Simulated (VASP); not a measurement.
# ZrGeS under strain

How does the pressure of ZrGeS answer to a change of volume? The bands are shown for each cell. All runs use r2SCAN. Left out of this account: 1 further run (self-consistent run: a reference on another mesh). The start is a cell from a database of measured crystal structures.

Main program and level: VASP 6.6.1; r2SCAN; plane waves and PAW (Zr_sv, Ge_d, S).

Most raw output is cut from this account.

### Step 1. The structure

Symmetry: P4/nmm, No. 129, tetragonal system. Conventional cell: a = 3.626 Å, b = 3.626 Å, c = 8.019 Å, α = 90.00°, β = 90.00°, γ = 90.00°. Nearest to Zr lie 5 S at 2.69 to 2.77 Å and 4 Ge at 2.86 Å. Ge has 4 Ge at 2.56 Å and 4 Zr at 2.86 Å nearest. Nearest to S lie 5 Zr at 2.69 to 2.77 Å. Farther neighbours and most contacts between anions are not listed.

Structure file:

```
Zr Ge S
1.0
     3.62600    0.00000    0.00000
     0.00000    3.62600    0.00000
     0.00000    0.00000    8.01900
Zr Ge S
2 2 2
Cartesian
  0.0000 1.8130 2.2132
  1.8130 0.0000 5.8058
  0.0000 0.0000 0.0000
  1.8130 1.8130 0.0000
  0.0000 1.8130 4.9878
  1.8130 0.0000 3.0312
```

### Step 2. Bands, cell as listed

Levels along the symmetry lines show where the bands peak and cross; KPOINTS_OPT computes them in the converged potential. r2SCAN adds the kinetic-energy density, costs more than a GGA and is run with LASPH.

File INCAR:

```
SYSTEM = ZrGeS
PREC = Accurate
ENCUT = 410
EDIFF = 1E-06
NELM = 100
ISMEAR = -1
SIGMA = 0.05
LREAL = .FALSE.
ALGO = Normal
METAGGA = R2SCAN
LASPH = .TRUE.
NBANDS = 49
LORBIT = 11
LWAVE = .FALSE.
LCHARG = .FALSE.
KPAR = 4
```

File POSCAR:

```
ZrGeS
1.0
    3.6260000000      0.0000000000      0.0000000000
    0.0000000000      3.6260000000      0.0000000000
    0.0000000000      0.0000000000      8.0190000000
Zr Ge S
2 2 2
Direct
    0.0000000000      0.5000000000      0.2760000000
    0.5000000000      0.0000000000      0.7240000000
    0.0000000000      0.0000000000      0.0000000000
    0.5000000000      0.5000000000      0.0000000000
    0.0000000000      0.5000000000      0.6220000000
    0.5000000000      0.0000000000      0.3780000000
```

File KPOINTS:

```
Automatic mesh
0
Gamma
8 8 4
0 0 0
```

File KPOINTS_OPT:

```
Line mode
16
Line-mode
Reciprocal
  0.00000000   0.00000000   0.00000000 GAMMA
  0.00000000   0.50000000   0.00000000 X

  0.00000000   0.50000000   0.00000000 X
  0.50000000   0.50000000   0.00000000 M

  0.50000000   0.50000000   0.00000000 M
  0.00000000   0.00000000   0.00000000 GAMMA

  0.00000000   0.00000000   0.00000000 GAMMA
  0.00000000   0.00000000   0.50000000 Z

  0.00000000   0.00000000   0.50000000 Z
  0.00000000   0.50000000   0.50000000 R

  0.00000000   0.50000000   0.50000000 R
  0.50000000   0.50000000   0.50000000 A

  0.50000000   0.50000000   0.50000000 A
  0.00000000   0.00000000   0.50000000 Z

  0.00000000   0.50000000   0.00000000 X
  0.00000000   0.50000000   0.50000000 R

  0.50000000   0.50000000   0.00000000 M
  0.50000000   0.50000000   0.50000000 A
```

Potentials, in the order of the species: Zr_sv, Ge_d and S (PBE family, release 64).

The run is started by

```
$ mpirun -np 4 vasp_std
```

Run time: 3 min. Hardware: 4 MPI ranks of Intel Xeon Platinum 8488C (Sapphire Rapids), shared host; peak memory 1.4 GiB; 12 min of CPU time.

Spin-orbit coupling is off here; it would split degenerate levels. The PAW data sets were made with PBE, which is usual practice but a small mismatch for other functionals.

Numbers from this step:

```
SCF cycles              : 13
electrons               : 64
bands                   : 49
irreducible k-points    : 45
symmetry operations     : 16
free energy (TOTEN)     : -97.1197 eV
energy at zero smearing : -97.1152 eV
Fermi energy            : 9.554 eV
pressure                : 1.586 GPa
metallic                : yes
```

Electronic bands along the path, in eV, zero at the Fermi level; # counts the bands kept:

| point | #9 | #10 | #11 | #12 | #13 | #14 | #15 | #16 |
| --- | --- | --- | --- | --- | --- | --- | --- | --- |
| Γ | -2.62 | -2.62 | -2.41 | -1.40 | -0.27 | 0.70 | 0.99 | 1.18 |
| 0.53 of the way | -2.36 | -1.62 | -1.52 | -1.06 | 0.57 | 0.64 | 0.99 | 1.71 |
| X | -2.01 | -2.01 | -0.64 | -0.64 | 0.68 | 0.68 | 1.98 | 1.98 |
| 0.47 of the way | -3.55 | -3.55 | -2.27 | -2.27 | 1.59 | 1.59 | 2.38 | 2.38 |
| M | -4.17 | -4.17 | -2.60 | -2.60 | 2.63 | 2.63 | 2.90 | 2.90 |
| 0.47 of the way | -3.94 | -2.02 | -1.87 | -1.29 | 0.80 | 1.90 | 1.96 | 2.17 |
| Γ | -2.62 | -2.62 | -2.41 | -1.40 | -0.27 | 0.70 | 0.99 | 1.18 |
| 0.53 of the way | -2.61 | -2.61 | -2.58 | -2.20 | 0.00 | 0.99 | 1.00 | 1.21 |
| Z | -3.08 | -2.71 | -2.61 | -2.61 | 0.22 | 1.01 | 1.19 | 1.34 |
| 0.53 of the way | -3.02 | -2.21 | -1.59 | -0.71 | 0.27 | 0.36 | 1.25 | 1.90 |
| R | -2.22 | -2.22 | -0.38 | -0.38 | 0.83 | 0.83 | 1.86 | 1.86 |
| 0.53 of the way | -3.56 | -3.56 | -2.57 | -2.57 | 1.22 | 1.22 | 2.43 | 2.43 |
| A | -4.02 | -4.02 | -2.67 | -2.67 | 1.68 | 1.68 | 2.67 | 2.67 |
| 0.47 of the way | -3.70 | -2.88 | -2.19 | -1.35 | 1.25 | 1.66 | 1.75 | 1.92 |
| Z | -3.08 | -2.71 | -2.61 | -2.61 | 0.22 | 1.01 | 1.19 | 1.34 |
| jump to X | -2.01 | -2.01 | -0.64 | -0.64 | 0.68 | 0.68 | 1.98 | 1.98 |
| 0.53 of the way | -2.13 | -2.13 | -0.51 | -0.51 | 0.75 | 0.75 | 2.23 | 2.23 |
| R | -2.22 | -2.22 | -0.38 | -0.38 | 0.83 | 0.83 | 1.86 | 1.86 |
| jump to M | -4.17 | -4.17 | -2.60 | -2.60 | 2.63 | 2.63 | 2.90 | 2.90 |
| 0.47 of the way | -4.16 | -4.16 | -2.63 | -2.63 | 2.31 | 2.31 | 2.65 | 2.65 |
| A | -4.02 | -4.02 | -2.67 | -2.67 | 1.68 | 1.68 | 2.67 | 2.67 |

Of the projections kept (Zr, Ge, S), the largest for each band there; the rest of the weight can lie on other orbitals:

| point | #9 | #10 | #11 | #12 | #13 | #14 | #15 | #16 |
| --- | --- | --- | --- | --- | --- | --- | --- | --- |
| Γ | S 0.89 | S 0.89 | Zr 0.85 | S 0.58 | Ge 0.57 | Zr 0.80 | Zr 0.99 | Zr 0.89 |
| X | Ge 0.47 | Ge 0.47 | Zr 0.54 | Zr 0.54 | Zr 0.54 | Zr 0.54 | Zr 0.75 | Zr 0.75 |
| M | S 0.82 | S 0.82 | Zr 0.52 | Zr 0.52 | Zr 0.75 | Zr 0.75 | Zr 0.99 | Zr 0.99 |
| Γ | S 0.89 | S 0.89 | Zr 0.85 | S 0.58 | Ge 0.57 | Zr 0.80 | Zr 0.99 | Zr 0.89 |
| Z | Ge 0.78 | Zr 0.86 | S 0.90 | S 0.90 | Zr 0.51 | Zr 1.00 | Zr 0.99 | Zr 0.92 |
| R | Zr 0.50 | Zr 0.50 | Zr 0.53 | Zr 0.53 | Zr 0.51 | Zr 0.51 | Zr 0.60 | Zr 0.60 |

Force by atom:

| atom | x (eV/Å) | y (eV/Å) | z (eV/Å) | size |
| --- | --- | --- | --- | --- |
| Zr1 | 0.0000 | 0.0000 | -0.0966 | 0.0966 |
| Zr2 | 0.0000 | 0.0000 | 0.0966 | 0.0966 |
| Ge3 | 0.0000 | 0.0000 | 0.0000 | 0.0000 |
| Ge4 | 0.0000 | 0.0000 | 0.0000 | 0.0000 |
| S5 | 0.0000 | 0.0000 | -0.0552 | 0.0552 |
| S6 | 0.0000 | 0.0000 | 0.0552 | 0.0552 |

There is no gap at this level.

### Step 3. Bands, volume times 1.04

The cell is expanded evenly, with fractional positions held.

INCAR is that of step 2.

Edit POSCAR of step 2 so:

```diff
@@ -2,5 +2,5 @@
 1.0
-    3.6260000000      0.0000000000      0.0000000000
-    0.0000000000      3.6260000000      0.0000000000
-    0.0000000000      0.0000000000      8.0190000000
+    3.6737159983      0.0000000000      0.0000000000
+    0.0000000000      3.6737159983      0.0000000000
+    0.0000000000      0.0000000000      8.1245252592
 Zr Ge S
```

KPOINTS is that of step 2.

KPOINTS_OPT is that of step 2.

The run is started by

```
$ mpirun -np 4 vasp_std
```

It took 3.2 min on 4 MPI ranks; peak memory 1.4 GiB; 13 min of CPU time.

Numbers from this step:

```
SCF cycles              : 15
free energy (TOTEN)     : -97.0991 eV
energy at zero smearing : -97.0944 eV
Fermi energy            : 9.055 eV
pressure                : -3.372 GPa
```

Electronic bands along the path, in eV, zero at the Fermi level; # counts the bands kept:

| point | #9 | #10 | #11 | #12 | #13 | #14 | #15 | #16 |
| --- | --- | --- | --- | --- | --- | --- | --- | --- |
| Γ | -2.59 | -2.59 | -2.28 | -1.42 | -0.34 | 0.70 | 0.96 | 1.13 |
| 0.47 of the way | -2.41 | -1.54 | -1.47 | -1.30 | 0.54 | 0.66 | 0.81 | 1.54 |
| X | -1.94 | -1.94 | -0.60 | -0.60 | 0.65 | 0.65 | 1.89 | 1.89 |
| 0.47 of the way | -3.43 | -3.43 | -2.18 | -2.18 | 1.52 | 1.52 | 2.25 | 2.25 |
| M | -4.10 | -4.10 | -2.49 | -2.49 | 2.49 | 2.49 | 2.73 | 2.73 |
| 0.53 of the way | -3.74 | -1.83 | -1.62 | -0.48 | 0.37 | 1.56 | 1.80 | 1.82 |
| Γ | -2.59 | -2.59 | -2.28 | -1.42 | -0.34 | 0.70 | 0.96 | 1.13 |
| 0.47 of the way | -2.59 | -2.59 | -2.41 | -2.03 | -0.14 | 0.91 | 0.97 | 1.17 |
| Z | -2.95 | -2.58 | -2.58 | -2.55 | 0.11 | 0.99 | 1.15 | 1.28 |
| 0.47 of the way | -2.99 | -2.30 | -1.60 | -0.98 | 0.29 | 0.40 | 1.19 | 1.60 |
| R | -2.14 | -2.14 | -0.35 | -0.35 | 0.79 | 0.79 | 1.83 | 1.83 |
| 0.53 of the way | -3.46 | -3.46 | -2.46 | -2.46 | 1.19 | 1.19 | 2.27 | 2.27 |
| A | -3.91 | -3.91 | -2.57 | -2.57 | 1.61 | 1.61 | 2.51 | 2.51 |
| 0.53 of the way | -3.35 | -2.83 | -1.99 | -0.70 | 0.76 | 1.58 | 1.83 | 1.88 |
| Z | -2.95 | -2.58 | -2.58 | -2.55 | 0.11 | 0.99 | 1.15 | 1.28 |
| jump to X | -1.94 | -1.94 | -0.60 | -0.60 | 0.65 | 0.65 | 1.89 | 1.89 |
| 0.53 of the way | -2.06 | -2.06 | -0.47 | -0.47 | 0.71 | 0.71 | 2.18 | 2.18 |
| R | -2.14 | -2.14 | -0.35 | -0.35 | 0.79 | 0.79 | 1.83 | 1.83 |
| jump to M | -4.10 | -4.10 | -2.49 | -2.49 | 2.49 | 2.49 | 2.73 | 2.73 |
| 0.53 of the way | -4.08 | -4.08 | -2.54 | -2.54 | 2.08 | 2.08 | 2.50 | 2.50 |
| A | -3.91 | -3.91 | -2.57 | -2.57 | 1.61 | 1.61 | 2.51 | 2.51 |

Of the projections kept (Zr, Ge, S), the largest for each band there; the rest of the weight can lie on other orbitals:

| point | #9 | #10 | #11 | #12 | #13 | #14 | #15 | #16 |
| --- | --- | --- | --- | --- | --- | --- | --- | --- |
| Γ | S 0.89 | S 0.89 | Zr 0.85 | S 0.59 | Ge 0.52 | Zr 0.82 | Zr 0.99 | Zr 0.89 |
| X | Ge 0.47 | Ge 0.47 | Zr 0.55 | Zr 0.55 | Zr 0.56 | Zr 0.56 | Zr 0.76 | Zr 0.76 |
| M | S 0.83 | S 0.83 | Zr 0.53 | Zr 0.53 | Zr 0.76 | Zr 0.76 | Zr 0.99 | Zr 0.99 |
| Γ | S 0.89 | S 0.89 | Zr 0.85 | S 0.59 | Ge 0.52 | Zr 0.82 | Zr 0.99 | Zr 0.89 |
| Z | Ge 0.78 | S 0.91 | S 0.91 | Zr 0.87 | Zr 0.55 | Zr 1.00 | Zr 0.99 | Zr 0.92 |
| R | Zr 0.49 | Zr 0.49 | Zr 0.54 | Zr 0.54 | Zr 0.53 | Zr 0.53 | Zr 0.60 | Zr 0.60 |

Force by atom:

| atom | x (eV/Å) | y (eV/Å) | z (eV/Å) | size |
| --- | --- | --- | --- | --- |
| Zr1 | 0.000 | 0.000 | -0.162 | 0.162 |
| Zr2 | 0.000 | 0.000 | 0.162 | 0.162 |
| Ge3 | 0.000 | 0.000 | 0.000 | 0.000 |
| Ge4 | 0.000 | 0.000 | 0.000 | 0.000 |
| S5 | 0.000 | 0.000 | -0.028 | 0.028 |
| S6 | 0.000 | 0.000 | 0.028 | 0.028 |

 The pressure is -3.37 GPa.

For the pressure, step 2 gave 1.59 GPa; this run, with cell volume +4.0 %, gives -3.37 GPa.

### Step 4. Bands, volume times 1.08

INCAR is that of step 3.

Edit POSCAR of step 3 so:

```diff
@@ -2,5 +2,5 @@
 1.0
-    3.6737159983      0.0000000000      0.0000000000
-    0.0000000000      3.6737159983      0.0000000000
-    0.0000000000      0.0000000000      8.1245252592
+    3.7202236696      0.0000000000      0.0000000000
+    0.0000000000      3.7202236696      0.0000000000
+    0.0000000000      0.0000000000      8.2273782698
 Zr Ge S
```

KPOINTS is that of step 3.

KPOINTS_OPT is that of step 3.

The run is started by

```
$ mpirun -np 4 vasp_std
```

Wall time 5.2 min (4 MPI ranks); peak memory 1.5 GiB; 21 min of CPU time.

This step gave:

* free energy (TOTEN): -96.9626 eV
* energy at zero smearing: -96.9574 eV
* Fermi energy: 8.590 eV
* pressure: -7.360 GPa

The electronic bands at the labelled points (eV, zero at the Fermi level; # counts the bands kept):

| point | #9 | #10 | #11 | #12 | #13 | #14 | #15 | #16 |
| --- | --- | --- | --- | --- | --- | --- | --- | --- |
| Γ | -2.57 | -2.57 | -2.15 | -1.43 | -0.40 | 0.70 | 0.94 | 1.07 |
| 0.47 of the way | -2.31 | -1.52 | -1.41 | -1.27 | 0.52 | 0.64 | 0.77 | 1.41 |
| X | -1.88 | -1.88 | -0.56 | -0.56 | 0.61 | 0.61 | 1.79 | 1.79 |
| 0.53 of the way | -3.71 | -3.71 | -2.17 | -2.17 | 1.49 | 1.49 | 2.25 | 2.25 |
| M | -4.03 | -4.03 | -2.39 | -2.39 | 2.36 | 2.36 | 2.57 | 2.57 |
| 0.53 of the way | -3.63 | -1.80 | -1.56 | -0.46 | 0.38 | 1.49 | 1.71 | 1.72 |
| Γ | -2.57 | -2.57 | -2.15 | -1.43 | -0.40 | 0.70 | 0.94 | 1.07 |
| 0.47 of the way | -2.56 | -2.56 | -2.27 | -2.03 | -0.21 | 0.89 | 0.95 | 1.12 |
| Z | -2.83 | -2.56 | -2.56 | -2.40 | 0.01 | 0.96 | 1.11 | 1.22 |
| 0.47 of the way | -2.91 | -2.21 | -1.54 | -0.96 | 0.30 | 0.41 | 1.14 | 1.46 |
| R | -2.07 | -2.07 | -0.33 | -0.33 | 0.75 | 0.75 | 1.80 | 1.80 |
| 0.47 of the way | -3.12 | -3.12 | -2.25 | -2.25 | 1.11 | 1.11 | 2.11 | 2.11 |
| A | -3.80 | -3.80 | -2.48 | -2.48 | 1.54 | 1.54 | 2.35 | 2.35 |
| 0.47 of the way | -3.50 | -2.68 | -2.00 | -1.24 | 1.14 | 1.54 | 1.60 | 1.74 |
| Z | -2.83 | -2.56 | -2.56 | -2.40 | 0.01 | 0.96 | 1.11 | 1.22 |
| jump to X | -1.88 | -1.88 | -0.56 | -0.56 | 0.61 | 0.61 | 1.79 | 1.79 |
| 0.53 of the way | -1.99 | -1.99 | -0.44 | -0.44 | 0.67 | 0.67 | 2.12 | 2.12 |
| R | -2.07 | -2.07 | -0.33 | -0.33 | 0.75 | 0.75 | 1.80 | 1.80 |
| jump to M | -4.03 | -4.03 | -2.39 | -2.39 | 2.36 | 2.36 | 2.57 | 2.57 |
| 0.53 of the way | -4.01 | -4.01 | -2.44 | -2.44 | 1.98 | 1.98 | 2.36 | 2.36 |
| A | -3.80 | -3.80 | -2.48 | -2.48 | 1.54 | 1.54 | 2.35 | 2.35 |

Of the projections kept (Zr, Ge, S), the largest for each band there; the rest of the weight can lie on other orbitals:

| point | #9 | #10 | #11 | #12 | #13 | #14 | #15 | #16 |
| --- | --- | --- | --- | --- | --- | --- | --- | --- |
| Γ | S 0.89 | S 0.89 | Zr 0.85 | S 0.59 | Zr 0.53 | Zr 0.84 | Zr 0.99 | Zr 0.90 |
| X | Ge 0.47 | Ge 0.47 | Zr 0.57 | Zr 0.57 | Zr 0.57 | Zr 0.57 | Zr 0.77 | Zr 0.77 |
| M | S 0.84 | S 0.84 | Zr 0.54 | Zr 0.54 | Zr 0.78 | Zr 0.78 | Zr 0.99 | Zr 0.99 |
| Γ | S 0.89 | S 0.89 | Zr 0.85 | S 0.59 | Zr 0.53 | Zr 0.84 | Zr 0.99 | Zr 0.90 |
| Z | Ge 0.78 | S 0.91 | S 0.91 | Zr 0.87 | Zr 0.59 | Zr 1.00 | Zr 0.99 | Zr 0.92 |
| R | Zr 0.50 | Zr 0.50 | Zr 0.55 | Zr 0.55 | Zr 0.55 | Zr 0.55 | Zr 0.61 | Zr 0.61 |

Force by atom:

| atom | x (eV/Å) | y (eV/Å) | z (eV/Å) | size |
| --- | --- | --- | --- | --- |
| Zr1 | 0.000 | 0.000 | -0.219 | 0.219 |
| Zr2 | 0.000 | 0.000 | 0.219 | 0.219 |
| Ge3 | 0.000 | 0.000 | 0.000 | 0.000 |
| Ge4 | 0.000 | 0.000 | 0.000 | 0.000 |
| S5 | 0.000 | 0.000 | -0.002 | 0.002 |
| S6 | 0.000 | 0.000 | 0.002 | 0.002 |

 The pressure is -7.36 GPa.

For the pressure, step 2 gave 1.59 GPa; this run, with cell volume +8.0 %, gives -7.36 GPa.

### Step 5. Bands, sheared, principal strains -2.3, -0.8, +3.2 %

The cell is sheared at fixed volume, which lowers its symmetry.

INCAR is that of step 4.

Edit POSCAR of step 4 so:

```diff
@@ -2,5 +2,5 @@
 1.0
-    3.7202236696      0.0000000000      0.0000000000
-    0.0000000000      3.7202236696      0.0000000000
-    0.0000000000      0.0000000000      8.2273782698
+    3.5779270000     -0.0147440000      0.0259690000
+   -0.0147440000      3.6224440000      0.0849920000
+    0.0574320000      0.1879620000      8.1396950000
 Zr Ge S
```

KPOINTS is that of step 4.

File KPOINTS_OPT:

```
Line mode
16
Line-mode
Reciprocal
 -0.50000000   0.00000000   0.00000000 X
  0.00000000   0.00000000   0.00000000 GAMMA

  0.00000000   0.00000000   0.00000000 GAMMA
  0.00000000   0.50000000   0.00000000 Y

 -0.50000000   0.50000000   0.00000000 L
  0.00000000   0.00000000   0.00000000 GAMMA

  0.00000000   0.00000000   0.00000000 GAMMA
  0.00000000  -0.50000000  -0.50000000 Z

 -0.50000000  -0.50000000  -0.50000000 N
  0.00000000   0.00000000   0.00000000 GAMMA

  0.00000000   0.00000000   0.00000000 GAMMA
  0.00000000   0.00000000  -0.50000000 M

 -0.50000000   0.00000000  -0.50000000 R
  0.00000000   0.00000000   0.00000000 GAMMA
```

The run is started by

```
$ mpirun -np 4 vasp_std
```

The job ended after 4.8 min (4 MPI ranks; peak memory 2.7 GiB; 19 min of CPU time).

The path and its labels are those of the sheared lattice, so a letter need not mean the same point as in the unstrained cell.

This step gave:

```yaml
irreducible_k_points: 132
symmetry_operations: 2
free_energy_toten: -97.0264 eV
energy_at_zero_smearing: -97.0217 eV
fermi_energy: 9.597 eV
pressure: 1.822 GPa
```

Electronic bands along the path, in eV, zero at the Fermi level; # counts the bands kept:

| point | #9 | #10 | #11 | #12 | #13 | #14 | #15 | #16 |
| --- | --- | --- | --- | --- | --- | --- | --- | --- |
| X | -2.13 | -2.11 | -0.64 | -0.60 | 0.66 | 0.73 | 1.80 | 1.87 |
| 0.53 of the way | -2.56 | -1.68 | -1.53 | -1.32 | 0.50 | 0.56 | 0.83 | 1.50 |
| Γ | -2.77 | -2.64 | -2.42 | -1.60 | -0.38 | 0.70 | 1.01 | 1.18 |
| 0.53 of the way | -2.21 | -1.81 | -1.52 | -1.03 | 0.55 | 0.68 | 0.99 | 1.69 |
| Y | -2.16 | -2.09 | -0.58 | -0.45 | 0.62 | 0.82 | 1.74 | 2.06 |
| jump to L | -4.29 | -4.22 | -2.67 | -2.57 | 2.45 | 2.45 | 2.80 | 2.85 |
| 0.47 of the way | -4.02 | -2.19 | -1.83 | -1.31 | 0.72 | 1.73 | 1.88 | 2.09 |
| Γ | -2.77 | -2.64 | -2.42 | -1.60 | -0.38 | 0.70 | 1.01 | 1.18 |
| 0.47 of the way | -2.34 | -2.33 | -1.41 | -1.20 | 0.36 | 0.61 | 1.02 | 1.75 |
| Z | -2.30 | -2.27 | -0.39 | -0.16 | 0.67 | 0.87 | 1.86 | 2.00 |
| jump to N | -4.13 | -3.99 | -2.71 | -2.58 | 1.53 | 1.53 | 2.53 | 2.62 |
| 0.47 of the way | -4.04 | -2.57 | -2.09 | -1.15 | 1.00 | 1.56 | 2.01 | 2.05 |
| Γ | -2.77 | -2.64 | -2.42 | -1.60 | -0.38 | 0.70 | 1.01 | 1.18 |
| 0.53 of the way | -2.78 | -2.64 | -2.56 | -2.31 | -0.14 | 0.96 | 1.01 | 1.20 |
| M | -2.93 | -2.79 | -2.63 | -2.60 | 0.05 | 1.02 | 1.19 | 1.30 |
| jump to R | -2.30 | -2.29 | -0.43 | -0.36 | 0.79 | 0.85 | 1.75 | 1.81 |
| 0.53 of the way | -2.53 | -2.29 | -1.43 | -1.19 | 0.31 | 0.53 | 0.94 | 1.69 |
| Γ | -2.77 | -2.64 | -2.42 | -1.60 | -0.38 | 0.70 | 1.01 | 1.18 |

Of the projections kept (Zr, Ge, S), the largest for each band there; the rest of the weight can lie on other orbitals:

| point | #9 | #10 | #11 | #12 | #13 | #14 | #15 | #16 |
| --- | --- | --- | --- | --- | --- | --- | --- | --- |
| X | Ge 0.48 | Ge 0.46 | Zr 0.54 | Zr 0.55 | Zr 0.53 | Zr 0.53 | Zr 0.76 | Zr 0.76 |
| Γ | S 0.85 | S 0.87 | Zr 0.85 | S 0.59 | Ge 0.57 | Zr 0.80 | Zr 0.99 | Zr 0.97 |
| Y | Ge 0.51 | Ge 0.44 | Zr 0.55 | Zr 0.57 | Zr 0.56 | Zr 0.57 | Zr 0.77 | Zr 0.80 |
| L | S 0.81 | S 0.80 | Zr 0.51 | Zr 0.51 | Zr 0.75 | Zr 0.75 | Zr 0.91 | Zr 0.93 |
| Γ | S 0.85 | S 0.87 | Zr 0.85 | S 0.59 | Ge 0.57 | Zr 0.80 | Zr 0.99 | Zr 0.97 |
| Z | Zr 0.51 | Zr 0.47 | Zr 0.55 | Zr 0.54 | Zr 0.54 | Zr 0.55 | Zr 0.58 | Zr 0.57 |

Force by atom:

| atom | x (eV/Å) | y (eV/Å) | z (eV/Å) | size |
| --- | --- | --- | --- | --- |
| Zr1 | -0.033 | -0.125 | -0.220 | 0.255 |
| Zr2 | 0.033 | 0.125 | 0.220 | 0.255 |
| Ge3 | -0.030 | 0.094 | -0.011 | 0.099 |
| Ge4 | 0.030 | -0.094 | 0.011 | 0.099 |
| S5 | 0.029 | 0.068 | -0.102 | 0.126 |
| S6 | -0.029 | -0.068 | 0.102 | 0.126 |

 The pressure is 1.82 GPa, and the symmetry operations fall from 16 to 2.

(Continued in part 2 of 2.)

[Lines on the potential files, build, host, timing and source positions are cut from VASP's logs without a mark.]

[Logs are printed without paths, hosts, clocks, repeated set-up lines and the standing remarks that a program may print on its own settings, such as how far it seeks lower states.]

[Hosts, paths, dates, database ids (printed as entryN), source tags and the programs' standing remarks are cut or masked in the printed files.]

[A measured line is paired with the nearest computed mode of its activity, which favours agreement.]

[In band tables of VASP the shares of atoms and orbitals are scaled to a sum of 1 inside the atoms' spheres.]
